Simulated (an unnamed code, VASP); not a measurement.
**NaH in two plane-wave programs**

Aim: how closely do two programs agree when they are given the same cell, functional and k mesh? The cell is taken from a series of VASP runs on this material, whose earlier steps may have relaxed, scaled or displaced it; both programs get it as it stands.

Calculated with the unnamed code; plane waves, with VASP 6.6.1 beside it; relaxation of cell and atoms at PBEsol.

## (1) Starting point

It takes space group Fm-3m (No. 225, cubic). The conventional cell has a = 4.791 Å, b = 4.791 Å, c = 4.791 Å, α = 90.00°, β = 90.00°, γ = 90.00°. Nearest to Na lie 6 H at 2.40 Å. Nearest to H lie 6 Na at 2.40 Å. Farther neighbours are not listed.

Structure file:

```
Na H
1.0
     0.00000    2.39542    2.39542
     2.39542    0.00000    2.39542
     2.39542    2.39542    0.00000
Na H
1 1
Cartesian
  0.0000 0.0000 0.0000
  2.3954 2.3954 2.3954
```

## (2) VASP: relaxation of cell and atoms, PBEsol

The relaxed volume is the usual yardstick between codes: its relative difference is about their pressure difference at one cell divided by the bulk modulus.

Lines of VASP's logs that name or quote its potential files are left out.

File INCAR:

```
SYSTEM = NaH
PREC = Accurate
ENCUT = 500
EDIFF = 1E-07
NELM = 100
ISMEAR = 0
SIGMA = 0.03
LREAL = .FALSE.
ALGO = Normal
GGA = PS
NBANDS = 10
LORBIT = 11
LWAVE = .FALSE.
LCHARG = .FALSE.
KPAR = 4
IBRION = 2
NSW = 50
ISIF = 3
EDIFFG = -0.002
```

File POSCAR:

```
NaH
1.0
    0.0000000000      2.3954220684      2.3954220684
    2.3954220684      0.0000000000      2.3954220684
    2.3954220684      2.3954220684      0.0000000000
Na H
1 1
Direct
    0.0000000000      0.0000000000      0.0000000000
    0.5000000000      0.5000000000      0.5000000000
```

File KPOINTS:

```
Automatic mesh
0
Gamma
8 8 8
0 0 0
```

Potentials, in the order of the species: Na_pv and H (PBE family, release 64).

The run is started by

```console
mpirun -np 4 vasp_std
```

Numbers of over 12 decimals in the logs are rounded to 6 here.

Log:

```text
[banner, memory and clock lines left out]
running    4 mpi-ranks, on    1 nodes
 distrk:  each k-point on    1 cores,    4 groups
 distr:  one band on    1 cores,    1 groups

 POSCAR found type information on POSCAR NaH
 POSCAR found :  2 types and       2 ions
|                                                                             |
|               ----> ADVICE to this user running VASP <----                  |
|                                                                             |
|     You enforced a specific xc type in the INCAR file but a different       |
|     [... a line on the potential file left out ...]
|     I HOPE YOU KNOW WHAT YOU ARE DOING!                                     |
|                                                                             |

 LDA part: xc-table for (Slater+PW92), standard interpolation
 POSCAR, INCAR and KPOINTS ok, starting setup
 FFT: planning ... GRIDC
 FFT: planning ... GRID_SOFT
 FFT: planning ... GRID
 WAVECAR not read
 entering main loop
       N       E                     dE             d eps       ncg     rms          rms(c)
DAV:   1     0.312700453079E+02    0.31270E+02   -0.45053E+03   584   0.792E+02
DAV:   2    -0.436428292746E+01   -0.35634E+02   -0.35287E+02   600   0.180E+02
DAV:   3    -0.545767609371E+01   -0.10934E+01   -0.10921E+01   690   0.324E+01
DAV:   4    -0.546454871285E+01   -0.68726E-02   -0.68718E-02   676   0.264E+00
DAV:   5    -0.546461034187E+01   -0.61629E-04   -0.61628E-04   650   0.255E-01    0.292E+00
DAV:   6    -0.516610567169E+01    0.29850E+00   -0.30209E-01   720   0.361E+00    0.136E+00
DAV:   7    -0.508345206034E+01    0.82654E-01   -0.27399E-01   642   0.250E+00    0.321E-01
DAV:   8    -0.508581235786E+01   -0.23603E-02   -0.68170E-03   650   0.108E+00    0.626E-02
DAV:   9    -0.508582335456E+01   -0.10997E-04   -0.64426E-04   738   0.335E-01    0.173E-02
DAV:  10    -0.508581193616E+01    0.11418E-04   -0.35134E-05   664   0.458E-02    0.278E-03
DAV:  11    -0.508581256574E+01   -0.62957E-06   -0.13112E-06   654   0.713E-03    0.224E-03
DAV:  12    -0.508581236985E+01    0.19589E-06   -0.14574E-07   508   0.247E-03    0.163E-04
DAV:  13    -0.508581237916E+01   -0.93099E-08   -0.94038E-09   326   0.717E-04
   1 F= -.50858124E+01 E0= -.50858124E+01  d E =-.508581E+01
 curvature:   0.00 expect dE= 0.000E+00 dE for cont linesearch  0.000E+00
 trial: gam= 0.00000 g(F)=  0.432E-61 g(S)=  0.201E-05 ort = 0.000E+00 (trialstep = 0.100E+01)
 search vector abs. value=  0.201E-05
 bond charge predicted
       N       E                     dE             d eps       ncg     rms          rms(c)
DAV:   1    -0.508581956218E+01   -0.71923E-05   -0.16997E-04   634   0.235E-01    0.163E-02
DAV:   2    -0.508581649253E+01    0.30697E-05   -0.42289E-06   642   0.379E-02    0.833E-03
DAV:   3    -0.508581439353E+01    0.20990E-05   -0.20939E-06   642   0.256E-02    0.802E-04
DAV:   4    -0.508581408286E+01    0.31067E-06   -0.78911E-08   306   0.528E-03    0.105E-04
DAV:   5    -0.508581407758E+01    0.52873E-08   -0.40203E-09   302   0.787E-04
   2 F= -.50858141E+01 E0= -.50858141E+01  d E =-.169842E-05
 trial-energy change:   -0.000002  1 .order   -0.000001   -0.000002   -0.000001
 step:   1.9584(harm=  1.9584)  dis= 0.00000  next Energy=    -5.085814 (dE=-0.197E-05)
 reached required accuracy - stopping structural energy minimisation
```

From OUTCAR (step 2):

```text
ion  position               nearest neighbor table
   1  0.000  0.000  0.000-
   2  0.500  0.500  0.500-

  LATTYP: Found a face centered cubic cell.
 ALAT       =     4.7908441368

 Subroutine GETGRP returns: Found 48 space group operations
 (whereof 48 operations were pure point group operations)

The static configuration has the point symmetry O_h .

 Found     29 irreducible k-points:

   k-points           NKPTS =     29   k-points in BZ     NKDIM =     29   number of bands    NBANDS=     10

   dimension x,y,z NGX =    28 NGY =   28 NGZ =   28
   dimension x,y,z NGXF=    56 NGYF=   56 NGZF=   56

   ENCUT  =  500.0 eV  36.75 Ry    6.06 a.u.   6.18  6.18  6.18*2*pi/ulx,y,z

   NELECT =       8.0000    total number of electrons

 k-points in reciprocal lattice and weights: Automatic mesh
   0.00000000  0.00000000  0.00000000       0.002
   0.12500000  0.00000000  0.00000000       0.016
   0.25000000  0.00000000  0.00000000       0.016
   0.37500000  0.00000000  0.00000000       0.016
   0.50000000  0.00000000  0.00000000       0.008
   0.12500000  0.12500000  0.00000000       0.012
   0.25000000  0.12500000  0.00000000       0.047
   0.37500000  0.12500000  0.00000000       0.047
   0.50000000  0.12500000  0.00000000       0.047
[...]
-0.37500000  0.50000000  0.12500000       0.023
  -0.25000000  0.50000000  0.25000000       0.012

 average (electrostatic) potential at core
       1 -48.6716       2 -33.6569

 E-fermi :  -0.7975

 k-point     1 :       0.0000    0.0000    0.0000
  band No.  band energies     occupation
      1     -22.9632      2.00000
      2     -22.9631      2.00000
      3     -22.9631      2.00000
      4      -4.8089      2.00000
      5       9.6387      0.00000
      6      14.5838      0.00000
      7      14.5838      0.00000
      8      14.5838      0.00000
      9      15.5974      0.00000
    ...

 k-point     2 :       0.1250    0.0000    0.0000
  band No.  band energies     occupation
      1     -22.9789      2.00000
      2     -22.9650      2.00000
      3     -22.9650      2.00000
      4      -4.5311      2.00000
      5       8.6890      0.00000
      6      11.9605      0.00000
      7      13.8091      0.00000
      8      13.8091      0.00000
      9      16.5320      0.00000
    ...

 k-point     3 :       0.2500    0.0000    0.0000
  band No.  band energies     occupation
      1     -23.0165      2.00000
      2     -22.9694      2.00000
      3     -22.9694      2.00000
      4      -3.7406      2.00000
      5       6.2244      0.00000
      6      10.5326      0.00000
      7      13.0166      0.00000
      8      13.0166      0.00000
      9      16.5059      0.00000
    ...

  Total       -0.0025811     -0.0025811     -0.0025811     -0.0000000     -0.0000000      0.0000000
  in kB       -0.1504869     -0.1504869     -0.1504869     -0.0000000     -0.0000000      0.0000000
  external PRESSURE =      -0.1504869 kB  Pullay stress =       0.0000000 kB

  energy-cutoff  :      500.00
  volume of cell :       27.48
      direct lattice vectors                 reciprocal lattice vectors
    -0.000000000  2.395117324  2.395117324    -0.208758041  0.208758041  0.208758041
     2.395117324 -0.000000000  2.395117324     0.208758041 -0.208758041  0.208758041
     2.395117324  2.395117324 -0.000000000     0.208758041  0.208758041 -0.208758041

 POSITION                                       TOTAL-FORCE (eV/Angst)
 -----------------------------------------------------------------------------------
      2.39512      2.39512     -0.00000         0.000000     -0.000000      0.000000
      2.39512      2.39512      2.39512        -0.000000      0.000000     -0.000000
 -----------------------------------------------------------------------------------
    total drift:                                0.000000      0.000000     -0.000000

  FREE ENERGIE OF THE ION-ELECTRON SYSTEM (eV)
  ---------------------------------------------------
  free  energy   TOTEN  =        -5.0858140776 eV

  energy  without entropy=       -5.0858140776  energy(sigma->0) =       -5.08581408

 reached required accuracy - stopping structural energy minimisation

 total charge
# of ion       s       p       d       tot
------------------------------------------
    1        0.064   5.992   0.000   6.056
    2        0.504   0.001   0.000   0.504
--------------------------------------------------
tot          0.567   5.993   0.000   6.560

[... 3 further parts left out ...]
```

## (3) the unnamed code: relaxation of cell and atoms, PBEsol

The unnamed code runs on its default PAW (the set named soft_2) files.

The same cell, functional, mesh and smearing now go to the unnamed code, which takes its cutoff from its data sets.

File input.yaml:

```yaml
crystal:
  lattice:
    - [0.0, 2.3954220684, 2.3954220684]
    - [2.3954220684, 0.0, 2.3954220684]
    - [2.3954220684, 2.3954220684, 0.0]
  atoms:
    - { symbol: Na, position: [0.0, 0.0, 0.0] }
    - { symbol: H, position: [0.5, 0.5, 0.5] }
hamiltonian:
  xc: pbesol
  pseudopotentials: { kind: paw }
kpoints:
  mp_grid: { grid: [8, 8, 8] }
scf:
  occupations: { method: gaussian, width: 0.03 }
relax:
  f_tol: 0.01
  max_steps: 60
  cell: { stress_tol: 0.05 }
output:
  forces: true
  stress: true
  write_density: true
  write_potential: true
  elf: true
  volumetric_format: npy
```

The run is started by

```console
dft run input.yaml --threads 4 --pin off --max-ram 9216MiB --backend cpu --events-out ev --progress --plain --runs-dir out
```

Log:

```text
Engine: dft, x86_64-unknown-linux-gnu
Pseudopotentials: kind: paw
Pseudopotential: Na, paw, valence charge 9, recommended cutoff 420 eV (normal), Na.paw
Pseudopotential: H, paw, valence charge 1, recommended cutoff 420 eV (normal), H.paw
Functional definition: PBEsol
  exchange = pbesol_x
  correlation = pbesol_c
Crystal: 2 atoms, lattice volume = 27.490 Å³
Basis set: ecut = 420 eV, 537 PW (Γ), exchange–correlation on 48×48×48 points (8 copies of the dense FFT grid, shifted against one another)
Bands: 9, of which v1, the nominal top of the filled ones, is band 5 counted from 1 (4 counted from 0)
Symmetry: 48 space group operations
Space group: Fm-3m (ITA 225), of the structure as read, at distance tolerance 3.0e-5 Å
k-points: 29 of 512
Non-local potential: Na, projectors of the file, l = 0: 3, l = 1: 2, l = 2: 1
Non-local potential: H, projectors of the file, l = 0: 2, l = 1: 1
PAW form: soft (Blöchl's): semilocal exchange-correlation on the pseudo side does not see the compensation charge
PAW frozen core: Na, regenerated for the run's functional, and the local potential with it (the file was generated under x = pbe(κ = 0.804, μ = 0.219515), c = pbe(β = 0.066725))
PAW one-centre angular grid: Na, 110 points (default); XC on 64 Gauss nodes
PAW one-centre angular grid: H, 110 points (default); XC on 64 Gauss nodes
Initial density: superposition of atomic densities (neutral atoms: chi_scale 0, normalization atom), corrected by the library's trained network
Initial wavefunctions: pseudopotential atomic-orbital guess
Functional: x = pbesol(κ = 0.804, μ = 0.123457), c = pbesol(β = 0.046)
SCF iter   1: F=—  HF=-1491.914750 eV  |F-HF|=—  |Δ(HF+E_count)|=         —  Δρ=6.63e-3  dr2=1.03e-2  ethr=1.77e-3  ⟨swp⟩=5.8  Hψ=1743  notcnv=0
preconditioner: auto → none  [insulator: Δε(μ)=3.508 eV  Ē_g=11.095 eV  σ=0.030 eV  W_gap=1.00  n_scr=8 (ndim 8)  ℏωp=10.0 eV  f_vac=0.000  D(μ)=0.00/eV (n_scr^D=0)  ε∞_Penn≈1.8]
SCF iter   2: F=—  HF=-1491.910879 eV  |F-HF|=—  |Δ(HF+E_count)|=   3.87e-3  Δρ=1.92e-3  dr2=9.19e-4  ethr=1.03e-4  ⟨swp⟩=2.0  Hψ=582  notcnv=0
SCF iter   3: F=—  HF=-1491.910598 eV  |F-HF|=—  |Δ(HF+E_count)|=   2.81e-4  Δρ=8.77e-5  dr2=1.20e-6  ethr=9.19e-6  ⟨swp⟩=2.0  Hψ=289  notcnv=0
SCF iter   4: F=—  HF=-1491.910590 eV  |F-HF|=—  |Δ(HF+E_count)|=   7.89e-6  Δρ=2.92e-5  dr2=1.20e-7  ethr=1.20e-8  ⟨swp⟩=2.3  Hψ=330  notcnv=0
iter 5 did not close the SCF: its close was put off for the readings that it lacked (scf_convergence_deferred on its scf_iter line)
SCF iter   5: F=-1491.910590 eV  HF=-1491.910590 eV  |F-HF|=6.10e-10  |Δ(HF+E_count)|=   3.26e-7  Δρ=5.01e-6  dr2=6.02e-9  ethr=1.20e-9  ⟨swp⟩=3.0  Hψ=406  notcnv=0
SCF iter   6: F=-1491.910590 eV  HF=-1491.910590 eV  |F-HF|=1.34e-11  |Δ(HF+E_count)|=  5.33e-10  Δρ=3.70e-7  dr2=1.23e-11  ethr=6.02e-11  ⟨swp⟩=4.0  Hψ=1185  notcnv=0
SCF 1 converged in 6 iterations: F = -1491.910590 eV  dr2 = 1.23e-11
  greatest PAW one-centre occupation: 0.999 electrons in one spin orbital (limit 2), on the Na atom at site 0 (counted from 0), in its partial waves of l = 0
relax step   1: F+E_penalty+E_count = -1491.91059044 eV  Δ(F+E_penalty+E_count) = +0.000e0 eV  max|allowed force component| = 5.146e-31 eV/Å  Δτ_max = 0.0000 Å  P = +0.013 GPa  Ω = 27.490 Å³  (6 SCF iters, accepted)
Initial density: handed on by an earlier stage of this run
Initial wavefunctions: pseudopotential atomic-orbital guess (no wavefunctions were taken with the density)
iter 1 solved again at ethr=7.29e-8 eV; its pass at ethr=3.10e-3 eV (dr2=7.29e-6 eV) is discarded
SCF iter   1: F=—  HF=-1491.910597 eV  |F-HF|=—  |Δ(HF+E_count)|=         —  Δρ=6.92e-7  dr2=2.84e-11  ethr=7.29e-8  ⟨swp⟩=3.0  Hψ=2461  notcnv=0
eigensolver tolerance schedule: the retry pair's looser diagonalisation over-reported the residual by 256192.87 of it (diagonalisation noise at an unbounded share of the residual, at the tolerance the schedule requests for it); recorded, not acted on — ethr = c·dr2/N_el stays at c = 1.0e-1
preconditioner: auto → none  [insulator: Δε(μ)=3.607 eV  Ē_g=11.158 eV  σ=0.030 eV  W_gap=1.00  n_scr=8 (ndim 8)  ℏωp=10.0 eV  f_vac=0.000  D(μ)=0.00/eV (n_scr^D=0)  ε∞_Penn≈1.8]
SCF iter   2: F=—  HF=-1491.910590 eV  |F-HF|=—  |Δ(HF+E_count)|=   6.58e-6  Δρ=2.77e-7  dr2=1.30e-11  ethr=1.00e-12  ⟨swp⟩=4.1  Hψ=1333  notcnv=0
SCF iter   3: F=-1491.910590 eV  HF=-1491.910590 eV  |F-HF|=6.82e-12  |Δ(HF+E_count)|=  7.28e-12  Δρ=1.73e-7  dr2=4.33e-12  ethr=1.00e-12  ⟨swp⟩=3.0  Hψ=844  notcnv=0
SCF 2 converged in 3 iterations: F = -1491.910590 eV  dr2 = 4.33e-12
relax step   2: F+E_penalty+E_count = -1491.91059044 eV  Δ(F+E_penalty+E_count) = -5.230e-12 eV  max|allowed force component| = 4.602e-30 eV/Å  Δτ_max = 0.0000 Å  P = +0.013 GPa  Ω = 27.490 Å³  stress off target by 1.34e-2 GPa  SCF on the basis re-selected at this cell (its energy is not comparable with the rows above)  (3 SCF iters)
basis re-selected at this cell: Δ(F+E_penalty+E_count) = -5.230e-12 eV, ΔP = +0.000 GPa vs the last step (what re-selecting the basis moved, of the pressure what is left beyond the Pulay correction that the steps carried, after the strain that the cell walked since its last selection, with what the two solves' SCF thresholds leave and, on support functions, any second-order correction that the steps lacked; it is no  [...]
SCF converged after 3 iterations
Free energy (F): -1491.910590 eV
Harris-Foulkes:  -1491.910590 eV  (|F-HF|=6.82e-12)
Internal energy: -1491.910590 eV  (E = F + TS)
E sigma→0 (E₀):  -1491.910590 eV
Fermi energy:    2.783230 eV
--- Per-component energies (eV) ---
  E_band       = -224.432925
  E_kinetic    = 133.889075
  E_local      = -1320.203901  (includes V_loc(G=0)·N_el)
  E_nonlocal   = 117.281718
  E_hartree    = 472.554744
  E_xc         = -47.215226
  E_vxc        = -61.148106  (∫ρ·V_xc dr)
  E_paw        = -253.790614  (= ΣΔE_a)
  E_vpaw       = -39.360298  (= ΣTr[D̂ρ^β])
  E_aug_tail   = -0.000910  (compensation charges beyond the density's cutoff)
  E_ewald      = -594.480169
  E_core_change = 0.054694  (= ΣΔE_core)
  E_smearing   = -0.000000  (= −TS)
  E_closure    = -0.000000  (closes the sum)
  Σ components = -1491.910590   (vs F -1491.910590, Δ=0.00e0)
--- Forces (eV/Å), atoms counted from 1 ---
  atom   1  Na     0.00000000    -0.00000000     0.00000000
  atom   2  H      0.00000000     0.00000000     0.00000000
  max |Σ_I F_I| component: 1.18e-29 eV/Å
--- Stress (GPa, compression-positive) ---
        0.013375      -0.000000      -0.000000
       -0.000000       0.013375      -0.000000
        0.000000       0.000000       0.013375
  P = ⅓ Tr σ = 0.0134 GPa (0.134 kbar)
--- Band table (eV; the first three rows and the last of 29) ---
  k-point 0: bands = ["-48.9426", "-20.9844", "-20.9844", "-20.9844", "-2.8075", "11.6293", "16.5452", "16.5452", "16.5452"]
  k-point 1: bands = ["-48.9414", "-21.0001", "-20.9863", "-20.9863", "-2.5314", "10.6775", "13.9376", "15.7810", "15.7810"]
  k-point 2: bands = ["-48.9387", "-21.0376", "-20.9907", "-20.9907", "-1.7449", "8.2112", "12.5156", "14.9897", "14.9897"]
  k-point 28: bands = ["-48.9322", "-21.0490", "-21.0490", "-21.0223", "0.9796", "6.8482", "6.8482", "9.3647", "17.5536"]
--- Relaxed structure (1 steps of the walk, 1 accepted, 1 SCFs on fresh bases) ---
  F+E_penalty+E_count = -1491.91059044 eV   max|allowed force component| = 4.602e-30 eV/Å   (the final SCF, on the basis selected at the relaxed cell)
  cell:  # Å, volume = 27.4901 Å³
    - [0.0, 2.3954220684, 2.3954220684]
    - [2.3954220684, 0.0, 2.3954220684]
    - [2.3954220684, 2.3954220684, 0.0]
  atoms:
    - { symbol: Na, position: [0.0, 0.0, 0.0] }
    - { symbol: H, position: [0.5, 0.5, 0.5] }
```

Elapsed: 0.33 s, on 4 threads of Intel Xeon 6975P-C (Granite Rapids), shared host; peak memory 0.33 GiB; 0.78 s of CPU time.

## (4) Side by side

Known differences besides the potentials themselves: both relaxations stop at a tolerance, which leaves soft axes loose, and VASP keeps its plane-wave basis; the data sets hold 10 valence electrons in the unnamed code (default PAW (the set named soft_2) files) and 8 in VASP; the cutoff is 420 eV in the unnamed code and 500 eV in VASP; the unnamed code makes its cores anew for this functional, VASP keeps those of its PBE data sets; VASP leaves aspherical gradient terms in its spheres out (LASPH is not set), the unnamed code keeps them; the unnamed code adds a Pulay correction to the stress that steers its cell, VASP none. Total energies have different zeros and are not compared.

The two programs side by side:

| quantity | unnamed code | VASP | difference |
| --- | --- | --- | --- |
| volume (Å³) | 27.49 | 27.48 | +0.04 % |
| edge a after relaxation, in the typed setting (Å) | 3.388 | 3.387 | +0.01 % |

The walks stopped with 0.01 GPa left in the unnamed code and -0.02 GPa in VASP; each walk ends within a tolerance, so the volume difference is uncertain by about these residues over the bulk modulus, most in soft cells.

## (5) Results

| Item | Value |
| --- | --- |
| difference in volume (relaxation of cell and atoms, PBEsol) | 0.038 % |

What this shows: The difference in volume is 0.038 % (relaxation of cell and atoms, PBEsol), within the 1.2 % picked in this series as the mark of a large difference, as far as the stopping tolerances let one tell. How closely two codes agree says nothing of how well the functional describes the real material.

[Lines on the potential files, build, host, timing and source positions are cut from VASP's logs without a mark.]

[Logs are printed without paths, hosts, clocks, repeated set-up lines and the standing remarks that a program may print on its own settings, such as how far it seeks lower states.]

[Hosts, paths, dates, database ids (printed as entryN), source tags and the programs' standing remarks are cut or masked in the printed files.]
